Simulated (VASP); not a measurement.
Input of a VASP 6.6.1 run:

INCAR

```
SYSTEM = CuF2
  PREC = Accurate
  ENCUT = 600
  EDIFF = 1E-7
  ISMEAR = 0
  SIGMA = 0.1
  LREAL = .False.
  LASPH = .True.
  NELM = 100
  ALGO = Normal
  ISIF = 3
  LWAVE = .False.
  LCHARG = .False.
  GGA = PS
  IBRION = 2
  NSW = 90
  EDIFFG = -0.005
```

Contents of KPOINTS:

```
regular mesh
0
Gamma
  12 8 8
  0 0 0
```

Contents of POSCAR:

```
CuF2
1.0
    3.2914213900      0.0000000000      0.0000000000
    0.0000000000      4.5233182600      0.0000000000
   -2.6904918900      0.0000000000      4.5735436000
Cu F
2 4
Direct
    0.5000000000      0.5000000000      0.5000000000
    0.5000000000      0.0000000000      0.0000000000
    0.7624279400      0.2007877800      0.7931126500
    0.2375720600      0.7007877800      0.7068873500
    0.7624279400      0.2992122200      0.2931126500
    0.2375720600      0.7992122200      0.2068873500
```

Potentials or basis: VASP PAW PBE potentials, release 64 (Cu, F).

Run with:

```console
$ cat potpaw_PBE.64/Cu/POTCAR potpaw_PBE.64/F/POTCAR > POTCAR
$ mpirun -np 1 vasp_std > vasp.out
```

(1) What does it give for the relaxed volume?

(2) Estimate the relaxed cell.

## Answers

(1) 11.22 Å³/atom.

(2) a = 3.160 Å, b = 4.631 Å, c = 5.403 Å, α = 90.00°, β = 121.67°, γ = 90.00°.

Caveat: the PAW data sets were made with another functional, which shifts forces and pressure a little; the run has no spin polarisation.

Cost: the PBEsol cell relaxation behind this (6 atoms in its input) needed 94 min (wall time) on one MPI rank of Intel Xeon Platinum 8488C (Sapphire Rapids). The host was shared with other jobs.
